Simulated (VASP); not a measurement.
# ZrGeS (P4/nmm) in VASP: single point with PBE

Aim: the single point of ZrGeS with PBE.

Program: VASP 6.6.1. These are calculated values, not measurements. Logs are shortened: lines on timing, memory, paths and dates and some standing lists are left out, and cuts for length are marked.

### 1 The structure

The structure is tetragonal, space group P4/nmm (No. 129). Conventional cell: a = 3.626 Å, b = 3.626 Å, c = 8.019 Å, α = 90.00°, β = 90.00°, γ = 90.00°. Zr (site symmetry 4mm) has 5 S at 2.69 to 2.77 Å and 4 Ge at 2.86 Å as nearest neighbours. Around Ge (site symmetry -4m2) lie 4 Ge at 2.56 Å and 4 Zr at 2.86 Å. S (site symmetry 4mm) has 5 Zr at 2.69 to 2.77 Å as nearest neighbours.

### 2 Single point, PBE

INCAR reads:

```
ALGO = Normal ; EDIFF = 1E-6
ENCUT = 520 ; GGA = PE
ISIF = 2 ; ISMEAR = 0
LASPH = T ; LCHARG = T
LELF = T ; LREAL = F
LVHAR = T ; LWAVE = F
NBANDS = 41 ; NELM = 100
PREC = Accurate ; SIGMA = 0.1
```

KPOINTS reads:

```
k-points
0
Gamma
  6 6 2
```

POSCAR reads:

```
ZrGeS
1.0
    3.6260000000      0.0000000000      0.0000000000
    0.0000000000      3.6260000000      0.0000000000
    0.0000000000      0.0000000000      8.0190000000
Zr Ge S
2 2 2
Direct
    0.0000000000      0.5000000000      0.2760000000
    0.5000000000      0.0000000000      0.7240000000
    0.0000000000      0.0000000000      0.0000000000
    0.5000000000      0.5000000000      0.0000000000
    0.0000000000      0.5000000000      0.6220000000
    0.5000000000      0.0000000000      0.3780000000
```

Potentials or basis: VASP PAW PBE potentials, release 64 (Zr_sv, Ge_d, S).

On the command line:

```sh
cat potpaw_PBE.64/Zr_sv/POTCAR potpaw_PBE.64/Ge_d/POTCAR potpaw_PBE.64/S/POTCAR > POTCAR
mpirun -np 1 vasp_std > vasp.out
```

OUTCAR:

```text
EDIFF = 1E-6
   ENCUT = 520
   GGA = PE
   ISIF = 2
   ISMEAR = 0
   LASPH = T
   LREAL = F
   NELM = 100
   PREC = Accurate

 ion  position               nearest neighbor table
   1  0.000  0.500  0.276-   6 2.69   6 2.69   6 2.69   6 2.69   5 2.77   3 2.86   4 2.86   4 2.86
                             3 2.86
   2  0.500  0.000  0.724-   5 2.69   5 2.69   5 2.69   5 2.69   6 2.77   3 2.86   3 2.86   4 2.86
                             4 2.86
   3  0.000  0.000  0.000-   4 2.56   4 2.56   4 2.56   4 2.56   2 2.86   2 2.86   1 2.86   1 2.86

   4  0.500  0.500  0.000-   3 2.56   3 2.56   3 2.56   3 2.56   2 2.86   1 2.86   1 2.86   2 2.86

   5  0.000  0.500  0.622-   2 2.69   2 2.69   2 2.69   2 2.69   1 2.77
   6  0.500  0.000  0.378-   1 2.69   1 2.69   1 2.69   1 2.69   2 2.77

  LATTYP: Found a simple tetragonal cell.
 ALAT       =     3.6260000000
 C/A-ratio  =     2.2115278544

  Lattice vectors:

 A1 = (   3.6260000000,   0.0000000000,   0.0000000000)
 A2 = (   0.0000000000,   3.6260000000,   0.0000000000)
 A3 = (   0.0000000000,   0.0000000000,   8.0190000000)

Analysis of symmetry for initial positions (statically):
=====================================================================
 Subroutine PRICEL returns:
 Original cell was already a primitive cell.

 Routine SETGRP: Setting up the symmetry group for a
 simple tetragonal supercell.

 Subroutine GETGRP returns: Found 16 space group operations
 (whereof  8 operations were pure point group operations)
 out of a pool of 16 trial point group operations.

The static configuration has the point symmetry D_2d.
 The point group associated with its full space group is D_4h.

Analysis of symmetry for dynamics (positions and initial velocities):
=====================================================================
 Subroutine PRICEL returns:
 Original cell was already a primitive cell.

 Routine SETGRP: Setting up the symmetry group for a
 simple tetragonal supercell.

 Subroutine GETGRP returns: Found 16 space group operations
 (whereof  8 operations were pure point group operations)
 out of a pool of 16 trial point group operations.

The dynamic configuration has the point symmetry D_2d.
 The point group associated with its full space group is D_4h.

 Subroutine INISYM returns: Found 16 space group operations
 (whereof  8 operations are pure point group operations),
 and found     1 'primitive' translations

----------------------------------------------------------------------------------------

                                     Primitive cell

  volume of cell :     105.4328

  direct lattice vectors                    reciprocal lattice vectors
     3.626000000  0.000000000  0.000000000     0.275785990  0.000000000  0.000000000
     0.000000000  3.626000000  0.000000000     0.000000000  0.275785990  0.000000000
     0.000000000  0.000000000  8.019000000     0.000000000  0.000000000  0.124703828

  length of vectors
     3.626000000  3.626000000  8.019000000     0.275785990  0.275785990  0.124703828

  position of ions in fractional coordinates (direct lattice)
     0.000000000  0.500000000  0.276000000
     0.500000000  0.000000000  0.724000000
     0.000000000  0.000000000  0.000000000
     0.500000000  0.500000000  0.000000000
     0.000000000  0.500000000  0.622000000
     0.500000000  0.000000000  0.378000000

  ion indices of the primitive-cell ions
   primitive index   ion index
                 1           1
                 2           2
                 3           3
                 4           4
                 5           5
                 6           6

----------------------------------------------------------------------------------------

 KPOINTS: k-points

Automatic generation of k-mesh.
 Grid dimensions read from file:
 generate k-points for:    6    6    2

 Generating k-lattice:

  Cartesian coordinates                     Fractional coordinates (reciprocal lattice)
     0.045964332  0.000000000  0.000000000     0.166666667  0.000000000  0.000000000
     0.000000000  0.045964332  0.000000000     0.000000000  0.166666667  0.000000000
     0.000000000  0.000000000  0.062351914     0.000000000  0.000000000  0.500000000

  Length of vectors
     0.045964332  0.045964332  0.062351914

  Shift w.r.t. Gamma in fractional coordinates (k-lattice)
     0.000000000  0.000000000  0.000000000

 Subroutine IBZKPT returns following result:
 ===========================================

 Found     20 irreducible k-points:

 Following reciprocal coordinates:
            Coordinates               Weight
  0.000000  0.000000  0.000000      1.000000
  0.166667  0.000000  0.000000      4.000000
  0.333333  0.000000  0.000000      4.000000
  0.500000  0.000000  0.000000      2.000000
  0.166667  0.166667  0.000000      4.000000
  0.333333  0.166667  0.000000      8.000000
[... 12 lines left out ...]
  0.500000  0.333333  0.500000      4.000000
  0.500000  0.500000  0.500000      1.000000
   k-points           NKPTS =     20   k-points in BZ     NKDIM =     20   number of bands    NBANDS=     41
   number of dos      NEDOS =    301   number of ions     NIONS =      6
   total plane-waves  NPLWV =  47040
   dimension x,y,z NGX =    28 NGY =   28 NGZ =   60
   dimension x,y,z NGXF=    56 NGYF=   56 NGZF=  120
   ions per type =               2   2   2
   NGX,Y,Z   is equivalent  to a cutoff of  12.84, 12.84, 12.44 a.u.
   NGXF,Y,Z  is equivalent  to a cutoff of  25.68, 25.68, 24.88 a.u.
 SYSTEM =  unknown system
   PREC   = accura    normal or accurate (medium, high low for compatibility)
   ISTART =      0    job   : 0-new  1-cont  2-samecut
   ICHARG =      2    charge: 1-file 2-atom 10-const
   ISPIN  =      1    spin polarized calculation?
   LNONCOLLINEAR =      F non collinear calculations
   LSORBIT =      F    spin-orbit coupling
   LASPH  =      T    aspherical Exc in radial PAW
   ENCUT  =  520.0 eV  38.22 Ry    6.18 a.u.   6.74  6.74 14.91*2*pi/ulx,y,z
   NELM   =    100;   NELMIN=  2; NELMDL= -5     # of ELM steps
   EDIFF  = 0.1E-05   stopping-criterion for ELM
   LREAL  =      F    real-space projection
   EDIFFG = 0.1E-04   stopping-criterion for IOM
   NSW    =      0    number of steps for IOM
   IBRION =     -1    ionic relax: 0-MD 1-quasi-New 2-CG
   NFREE  =      0    steps in history (QN), initial steepest desc. (CG)
   ISIF   =      2    stress and relaxation
   ISYM   =      2    0-nonsym 1-usesym 2-fastsym
   POTIM  = 0.5000    time-step for ionic-motion
   TEBEG  =    0.0;   TEEND  =   0.0 temperature during run
   PSTRESS=    0.0 pullay stress
   NELECT =      64.0000    total number of electrons
   NUPDOWN=      -1.0000    fix difference up-down
   EMIN   =  10.00;   EMAX   =-10.00  energy-range for DOS
   EFERMI =   0.00;   METHOD = LEGACY
   ISMEAR =     0;   SIGMA  =   0.10  broadening in eV -4-tet -1-fermi 0-gaus
   EFERMI_NEDOS =   21; number of points for ismear=-14 and -15
   IALGO  =     38    algorithm
   IMIX   =      4    mixing-type and parameters
     AMIX     =   0.40;   BMIX     =  1.00
     AMIX_MAG =   1.60;   BMIX_MAG =  1.00
  volume/ion in A,a.u.               =      17.57       118.58
  Fermi-wavevector in a.u.,A,eV,Ry     =   1.386148  2.619440 26.142313  1.921406
  Thomas-Fermi vector in A             =   2.510491
   LORBIT       =      0    0 simple, 1 ext, 2 COOP (PROOUT), +10 PAW based schemes
   GGA     = PE    functional components
   LHFCALC =     F    Hartree Fock is set to
   AEXX    =    0.0000 exact exchange contribution
   IVDW    =     0    specifies the selected vdW correction
   LEPSILON=     F    determine dielectric tensor
   LRPA    =     F    only Hartree local field effects (RPA)
 non-spin polarized calculation
 Gauss-broadening in eV      SIGMA  =   0.10
  energy-cutoff  :      520.00
  volume of cell :      105.43
 maximum number of plane-waves:      2872
 NGX is ok and might be reduce to    28
   NGX = 13   NGY = 13   NGZ = 29

 number of electron      64.0000027 magnetization

 Free energy of the ion-electron system (eV)
  ---------------------------------------------------
  ext. energy  EPLUGINS =         0.00000000
  ---------------------------------------------------
  free energy    TOTEN  =       -41.24291866 eV

  energy without entropy =      -41.23839596  energy(sigma->0) =      -41.24065731

 E-fermi :   9.4315     XC(G=0): -11.4990

 val. band max:        9.4025620153   @ k =   0.3333   0.0000   0.5000
 cond. band min:       9.5237038602   @ k =   0.1667   0.1667   0.5000
 fundamental gap:      0.1211418450
 Fermi energy:         9.4315050555

 k-point     1 :       0.0000    0.0000    0.0000
  band No.  band energies     occupation
      1     -40.3257      2.00000
      2     -40.3238      2.00000
      3     -18.4254      2.00000
      4     -18.3701      2.00000
      5     -18.3093      2.00000
      6     -18.3093      2.00000
[... 33 lines left out ...]
     40      12.9961      0.00000
     41      12.9962      0.00000

 k-point     2 :       0.1667    0.0000    0.0000
  band No.  band energies     occupation
      1     -40.3228      2.00000
      2     -40.3212      2.00000
      3     -18.4179      2.00000
      4     -18.3685      2.00000
      5     -18.3595      2.00000
      6     -18.3552      2.00000
[... 33 lines left out ...]
     40      12.6822      0.00000
     41      13.1930      0.00000

 k-point     3 :       0.3333    0.0000    0.0000
  band No.  band energies     occupation
      1     -40.3170      2.00000
      2     -40.3161      2.00000
      3     -18.4619      2.00000
      4     -18.4600      2.00000
      5     -18.3904      2.00000
      6     -18.3662      2.00000
[... 33 lines left out ...]
     40      12.7124      0.00000
     41      13.2775      0.00000

 k-point     4 :       0.5000    0.0000    0.0000
  band No.  band energies     occupation
      1     -40.3138      2.00000
      2     -40.3138      2.00000
      3     -18.5094      2.00000
      4     -18.5094      2.00000
      5     -18.3733      2.00000
      6     -18.3733      2.00000
[... 649 lines left out ...]
     40      13.3200      0.00000
     41      13.8919      0.00000

 k-point    19 :       0.5000    0.3333    0.5000
  band No.  band energies     occupation
      1     -40.3059      2.00000
      2     -40.3059      2.00000
      3     -18.4762      2.00000
      4     -18.4762      2.00000
      5     -18.4205      2.00000
      6     -18.4205      2.00000
[... 33 lines left out ...]
     40      13.4779      0.00000
     41      14.1557      0.00000

 k-point    20 :       0.5000    0.5000    0.5000
  band No.  band energies     occupation
      1     -40.3033      2.00000
      2     -40.3033      2.00000
      3     -18.4667      2.00000
      4     -18.4667      2.00000
      5     -18.4623      2.00000
      6     -18.4623      2.00000
[... 33 lines left out ...]
     40      12.8188      0.00000
     41      13.8603      0.00000

------------------------ aborting loop because EDIFF is reached ----------------------------------------

  FORCE on cell =-STRESS in cart. coord.  units (eV):
  Direction    XX          YY          ZZ          XY          YZ          ZX
  --------------------------------------------------------------------------------------
  -------------------------------------------------------------------------------------
  Total        1.8581866      1.8581866      1.8850416      0.0000000      0.0000000      0.0000000
  in kB       28.2373605     28.2373605     28.6454537      0.0000000      0.0000000      0.0000000
  external PRESSURE =      28.3733916 kB  Pullay stress =       0.0000000 kB

 VOLUME and BASIS-vectors are now :
 -----------------------------------------------------------------------------
  energy-cutoff  :      520.00
  volume of cell :      105.43
      direct lattice vectors                 reciprocal lattice vectors
     3.626000000  0.000000000  0.000000000     0.275785990  0.000000000  0.000000000
     0.000000000  3.626000000  0.000000000     0.000000000  0.275785990  0.000000000
     0.000000000  0.000000000  8.019000000     0.000000000  0.000000000  0.124703828

 POSITION                                       TOTAL-FORCE (eV/Angst)
 -----------------------------------------------------------------------------------
      0.00000      1.81300      2.21324         0.000000      0.000000     -0.002112
      1.81300      0.00000      5.80576         0.000000      0.000000      0.002112
      0.00000      0.00000      0.00000        -0.000000      0.000000      0.000000
      1.81300      1.81300      0.00000         0.000000     -0.000000      0.000000
      0.00000      1.81300      4.98782        -0.000000     -0.000000     -0.058161
      1.81300      0.00000      3.03118        -0.000000      0.000000      0.058161
 -----------------------------------------------------------------------------------
    total drift:                                0.000000      0.000000     -0.000000

  FREE ENERGIE OF THE ION-ELECTRON SYSTEM (eV)
  ---------------------------------------------------
  free  energy   TOTEN  =       -41.2429186584 eV

  energy  without entropy=      -41.2383959577  energy(sigma->0) =      -41.24065731
```

It took 49 s on 1 thread of Intel Xeon 6975P-C (Granite Rapids), shared host; peak memory 0.24 GiB.

Results:

```
Free energy            : -41.2429 eV
Pressure               : 2.8 GPa
Largest force          : 0.058 eV/Å
Band gap on the k mesh : none (metal or under the smearing width)
```

Forces in eV/Å, atoms in the order of the input:
```
Zr   0.000  0.000 -0.002
Zr   0.000  0.000  0.002
Ge   0.000  0.000  0.000
Ge   0.000  0.000  0.000
S    0.000  0.000 -0.058
S    0.000  0.000  0.058
```

Levels at points of the mesh, in eV from the Fermi level:
| k point | band 30 | band 31 | band 32 | band 33 | band 34 | band 35 |
| --- | --- | --- | --- | --- | --- | --- |
| (0.00, 0.00, 0.00) | -2.27 | -2.26 | -1.12 | -0.33 | 0.63 | 0.96 |
| (0.50, 0.00, 0.00) | -1.72 | -0.49 | -0.49 | 0.71 | 0.71 | 1.88 |
| (0.50, 0.50, 0.00) | -3.78 | -2.30 | -2.30 | 2.54 | 2.54 | 2.80 |
| (0.00, 0.00, 0.50) | -2.56 | -2.26 | -2.26 | 0.15 | 0.98 | 1.15 |
| (0.50, 0.00, 0.50) | -1.96 | -0.22 | -0.22 | 0.88 | 0.88 | 1.84 |
| (0.50, 0.50, 0.50) | -3.66 | -2.36 | -2.36 | 1.57 | 1.57 | 2.58 |

Caveat: the k mesh is coarse (spacing up to 0.39 Å⁻¹), so the values aren't converged.
